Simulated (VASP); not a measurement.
A run of VASP 6.6.1 is set up as follows.

INCAR

```
PREC = Accurate
ENCUT = 520
EDIFF = 1E-7
ISMEAR = 0
SIGMA = 0.03
LREAL = False
LASPH = True
NELM = 100
ALGO = Fast
ISIF = 2
LWAVE = False
LCHARG = False
GGA = PS
NBANDS = 21
```

The input KPOINTS:

```
regular mesh
0
Gamma
  10 10 6
```

Contents of POSCAR:

```
MgCdS2
1.0
    3.8076760000      0.0000000000      0.0000000000
    0.0000000000      3.8076760000      0.0000000000
    0.0000000000      0.0000000000      5.3857040000
Mg Cd S
1 1 2
Direct
    0.5393941081      0.5000000000      0.5000000000
    0.0000000000      0.0000000000      0.0000000000
    0.0000000000      0.0000000000      0.5000000000
    0.5000000000      0.5000000000      0.0000000000
```

Potentials or basis: VASP PAW PBE potentials, release 64 (Mg, Cd, S).

Run with:

```console
$ cat potpaw_PBE.64/Mg/POTCAR potpaw_PBE.64/Cd/POTCAR potpaw_PBE.64/S/POTCAR > POTCAR
$ mpirun -np 1 vasp_std > vasp.out
```

**Question.** Predict the band gap on the k mesh.

**Answer.** 0.10 eV, indirect (least direct gap 1.25 eV).

**Question.** Estimate the pressure.

**Answer.** -2.7 GPa.

**Question.** What does it give for the largest force?

**Answer.** 0.239 eV/Å.

Stress tensor (GPa, compression positive):
```
-2.60  0.00  0.00
 0.00 -2.57  0.00
 0.00  0.00 -2.94
```

Caveat: the PAW data sets were made with another functional, which shifts forces and pressure a little. A k mesh can miss the band edges.

The PBEsol single point behind this (4 atoms in its input) took 1.8 min of wall time on one MPI rank of Intel Xeon Platinum 8488C (Sapphire Rapids). The host was shared with other jobs.
